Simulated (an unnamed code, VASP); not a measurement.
# PbI2: VASP beside the unnamed code, part 2 of 2

Aim: how closely do two programs agree when they are given the same cell, functional and k mesh? The cell is taken from a series of runs on this material, whose earlier steps may have relaxed, scaled, displaced or heated it; both programs get it as it stands.

VASP 6.6.1 and the unnamed code.

So far: Starting point; the unnamed code: single point, PBE0.

## Step 3: VASP: single point, PBE0

Level of this step: PBE0; plane waves and PAW (Pb_d, I) (VASP).

The same cell, functional and mesh now go to VASP, with its own data sets.

Lines of VASP's logs that name or quote its potential files are left out.

The run reads the wave functions of an earlier VASP run, which isn't shown here.

Contents of INCAR:

```
SYSTEM = PbI2
PREC = Accurate
ENCUT = 400
EDIFF = 1E-06
NELM = 100
ISMEAR = 0
SIGMA = 0.01
LREAL = .FALSE.
ALGO = Normal
LHFCALC = .TRUE.
AEXX = 0.25
GGA = PE
LASPH = .TRUE.
NBANDS = 20
PRECFOCK = Fast
LORBIT = 11
LWAVE = .FALSE.
LCHARG = .FALSE.
KPAR = 8
ISIF = 2
```

Contents of POSCAR:

```
PbI2
1.0
    4.5550000000      0.0000000000      0.0000000000
   -2.2775000000      3.9447457142      0.0000000000
    0.0000000000      0.0000000000      6.9770000000
Pb I
1 2
Direct
    0.0000000000      0.0000000000      0.0000000000
    0.3333333333      0.6666666667      0.2650000000
    0.6666666667      0.3333333333      0.7350000000
```

Contents of KPOINTS:

```
Automatic mesh
0
Gamma
6 6 2
0 0 0
```

Potentials, in the order of the species: Pb_d and I (PBE family, release 64).

On the command line:

```console
$ mpirun -np 8 vasp_std
```

Numbers of over 12 decimals in the logs are rounded to 6 here.

The log of the run:

```text
[banner, memory and clock lines left out]
running    8 mpi-ranks, on    1 nodes
 distrk:  each k-point on    1 cores,    8 groups
 distr:  one band on    1 cores,    1 groups

 POSCAR found type information on POSCAR PbI
 POSCAR found :  2 types and       3 ions
|                                                                             |
|           W    W    AA    RRRRR   N    N  II  N    N   GGGG   !!!           |
|           W    W   A  A   R    R  NN   N  II  NN   N  G    G  !!!           |
|           W    W  A    A  R    R  N N  N  II  N N  N  G       !!!           |
|           W WW W  AAAAAA  RRRRR   N  N N  II  N  N N  G  GGG   !            |
|           WW  WW  A    A  R   R   N   NN  II  N   NN  G    G                |
|           W    W  A    A  R    R  N    N  II  N    N   GGGG   !!!           |
|                                                                             |
|     For optimal performance we recommend to set                             |
|       NCORE = 2 up to number-of-cores-per-socket                            |
|     NCORE specifies how many cores store one orbital (NPAR=cpu/NCORE).      |
|     This setting can greatly improve the performance of VASP for DFT.       |
|     The default, NCORE=1 might be grossly inefficient on modern             |
|     multi-core architectures or massively parallel machines. Do your        |
|     Unfortunately you need to use the default for GW and RPA                |
|     calculations (for HF NCORE is supported but not extensively tested      |
|     yet).                                                                   |
|                                                                             |

 LDA part: xc-table for (Slater+PW92), standard interpolation
 found WAVECAR, reading the header
 POSCAR, INCAR and KPOINTS ok, starting setup
 FFT: planning ... GRIDC
 FFT: planning ... GRID_SOFT
 FFT: planning ... GRID
 reading WAVECAR
 the WAVECAR file was read successfully
 initial charge from wavefunction
 entering main loop
       N       E                     dE             d eps       ncg     rms          rms(c)
DAV:   1    -0.114703563309E+02   -0.11470E+02   -0.93491E-01   560   0.851E+00    0.494E+00
DAV:   2    -0.114815928437E+02   -0.11237E-01   -0.53194E-02   576   0.139E+00    0.319E+00
DAV:   3    -0.114787822068E+02    0.28106E-02   -0.53235E-03   764   0.544E-01    0.192E+00
DAV:   4    -0.114779956217E+02    0.78659E-03   -0.17529E-03   712   0.265E-01    0.114E+00
DAV:   5    -0.114778421498E+02    0.15347E-03   -0.43383E-04   664   0.134E-01    0.671E-01
DAV:   6    -0.114777837866E+02    0.58363E-04   -0.65528E-05   692   0.643E-02    0.392E-01
DAV:   7    -0.114777638312E+02    0.19955E-04   -0.22610E-05   692   0.346E-02    0.225E-01
DAV:   8    -0.114777596453E+02    0.41859E-05   -0.80942E-06   720   0.184E-02    0.127E-01
DAV:   9    -0.114777594118E+02    0.23350E-06   -0.20081E-06   568   0.917E-03
   1 F= -.11477759E+02 E0= -.11477759E+02  d E =-.923239E-28
```

From OUTCAR (step 3):

```text
ion  position               nearest neighbor table
   1  0.000  0.000  0.000-   2 3.21   3 3.21   2 3.21   3 3.21   3 3.21   2 3.21
   2  0.333  0.667  0.265-   1 3.21   1 3.21   1 3.21
   3  0.667  0.333  0.735-   1 3.21   1 3.21   1 3.21

  LATTYP: Found a hexagonal cell.
 ALAT       =     4.5550000000
 C/A-ratio  =     1.5317233809

 Subroutine GETGRP returns: Found 12 space group operations
 (whereof 12 operations were pure point group operations)

The static configuration has the point symmetry D_3d.

 Found     14 irreducible k-points:

   k-points           NKPTS =     14   k-points in BZ     NKDIM =     72   number of bands    NBANDS=     20

   dimension x,y,z NGX =    30 NGY =   30 NGZ =   48
   dimension x,y,z NGXF=    60 NGYF=   60 NGZF=   96

   ENCUT  =  400.0 eV  29.40 Ry    5.42 a.u.   7.43  7.43 11.38*2*pi/ulx,y,z

   NELECT =      28.0000    total number of electrons

 k-points in reciprocal lattice and weights: Automatic mesh
   0.00000000  0.00000000  0.00000000       0.014
   0.16666667 -0.00000000  0.00000000       0.083
   0.33333333 -0.00000000  0.00000000       0.083
   0.50000000 -0.00000000  0.00000000       0.042
   0.16666667  0.16666667  0.00000000       0.083
   0.33333333  0.16666667  0.00000000       0.167
   0.33333333  0.33333333  0.00000000       0.028
   0.00000000  0.00000000  0.50000000       0.014
   0.16666667 -0.00000000  0.50000000       0.083
[...]
0.33333333  0.16666667  0.50000000       0.167
   0.33333333  0.33333333  0.50000000       0.028

  exchange ACFDT corr.  =         0.00000000  see jH, gK, PRB 81, 115126

 average (electrostatic) potential at core
       1 -87.9715       2 -88.2081       3 -88.2081

 E-fermi :   1.9130

 k-point     1 :       0.0000    0.0000    0.0000
  band No.  band energies     occupation
    ...
     10       0.5944      2.00000
     11       0.6016      2.00000
     12       0.6946      2.00000
     13       0.6946      2.00000
     14       0.9493      2.00000
     15       5.6416      0.00000
     16       6.5998      0.00000
     17       6.5998      0.00000
     18       9.7258      0.00000
     19      10.8738      0.00000
    ...

 k-point     2 :       0.1667   -0.0000    0.0000
  band No.  band energies     occupation
    ...
     10      -0.0022      2.00000
     11       0.1094      2.00000
     12       0.9023      2.00000
     13       1.0196      2.00000
     14       1.5608      2.00000
     15       6.0295      0.00000
     16       6.4992      0.00000
     17       6.7805      0.00000
     18       9.6899      0.00000
     19      10.4590      0.00000
    ...

 k-point     3 :       0.3333   -0.0000    0.0000
  band No.  band energies     occupation
    ...
     10      -0.7907      2.00000
     11      -0.3907      2.00000
     12       0.5806      2.00000
     13       0.8964      2.00000
     14       1.4581      2.00000
     15       6.0955      0.00000
     16       6.9543      0.00000
     17       7.5459      0.00000
     18       8.6778      0.00000
     19      10.7643      0.00000
    ...

  Total        0.9146001      0.9146001      0.9509309      0.0000000      0.0000000      0.0000000
  in kB       11.6886867     11.6886867     12.1529978      0.0000000      0.0000000      0.0000000
  external PRESSURE =      11.8434571 kB  Pullay stress =       0.0000000 kB

  energy-cutoff  :      400.00
  volume of cell :      125.36
      direct lattice vectors                 reciprocal lattice vectors
     4.555000000  0.000000000  0.000000000     0.219538968  0.126750882  0.000000000
    -2.277500000  3.944745714  0.000000000     0.000000000  0.253501765  0.000000000
     0.000000000  0.000000000  6.977000000     0.000000000  0.000000000  0.143328078

 POSITION                                       TOTAL-FORCE (eV/Angst)
 -----------------------------------------------------------------------------------
      0.00000      0.00000      0.00000         0.000000      0.000000      0.000000
     -0.00000      2.62983      1.84891        -0.000000      0.000000      0.057052
      2.27750      1.31492      5.12809        -0.000000      0.000000     -0.057052
 -----------------------------------------------------------------------------------
    total drift:                               -0.000001      0.000001      0.000004

  FREE ENERGIE OF THE ION-ELECTRON SYSTEM (eV)
  ---------------------------------------------------
  free  energy   TOTEN  =       -11.4777594118 eV

  energy  without entropy=      -11.4777594118  energy(sigma->0) =      -11.47775941

 total charge
# of ion       s       p       d       tot
------------------------------------------
    1        1.539   0.448   9.844  11.831
    2        1.510   2.857   0.011   4.378
    3        1.510   2.857   0.011   4.378
--------------------------------------------------
tot          4.559   6.162   9.866  20.587

[... 3 further parts left out ...]
```

The run ends at a pressure of 1.18 GPa, with forces up to 0.057 eV/Å.

## Step 4: Comparison

Known differences besides the potentials themselves: exact exchange at q = 0 is treated differently, which shows on coarse meshes; VASP keeps PBE cores, the unnamed code makes them for the functional; fixed occupations in the unnamed code, narrow Gaussian smearing in VASP; the data sets hold 48 valence electrons in the unnamed code (on its default PAW (the set named soft_2) files) and 28 in VASP; the cutoff is 420 eV in the unnamed code and 400 eV in VASP; VASP takes a coarser grid for exact exchange (PRECFOCK = Fast). Total energies have different zeros and are not compared.

Compared:

```tsv
quantity	unnamed code	VASP	difference
gap on the k mesh (eV)	3.555	3.562	-0.007
```

A gap on the mesh is an upper bound, since the band edges may lie between its points; neither run holds spin-orbit coupling, which can move the band edges of a compound of Pb.

## Step 5: Summary of results

```yaml
difference_in_gap_on_the_k_mesh_single_point_pbe0: -0.0067 eV
```

In words: The difference in gap on the k mesh is -0.0067 eV (single point, PBE0), within the 0.08 eV picked in this series as the mark of a large difference. The data sets hold unlike numbers of valence electrons (48 in the unnamed code and 28 in VASP), so part of the differences may come from the potentials. Such differences can come from data sets, numerical settings and the points named under the comparisons, not from the functional's error against experiment.

[Lines on the potential files, build, host, timing and source positions are cut from VASP's logs without a mark.]

[Logs are printed without paths, hosts, clocks, repeated set-up lines and the standing remarks that a program may print on its own settings, such as how far it seeks lower states.]

[Hosts, paths, dates, database ids (printed as entryN), source tags and the programs' standing remarks are cut or masked in the printed files.]

[VASP runs that did not converge can be left out without a line of their own.]
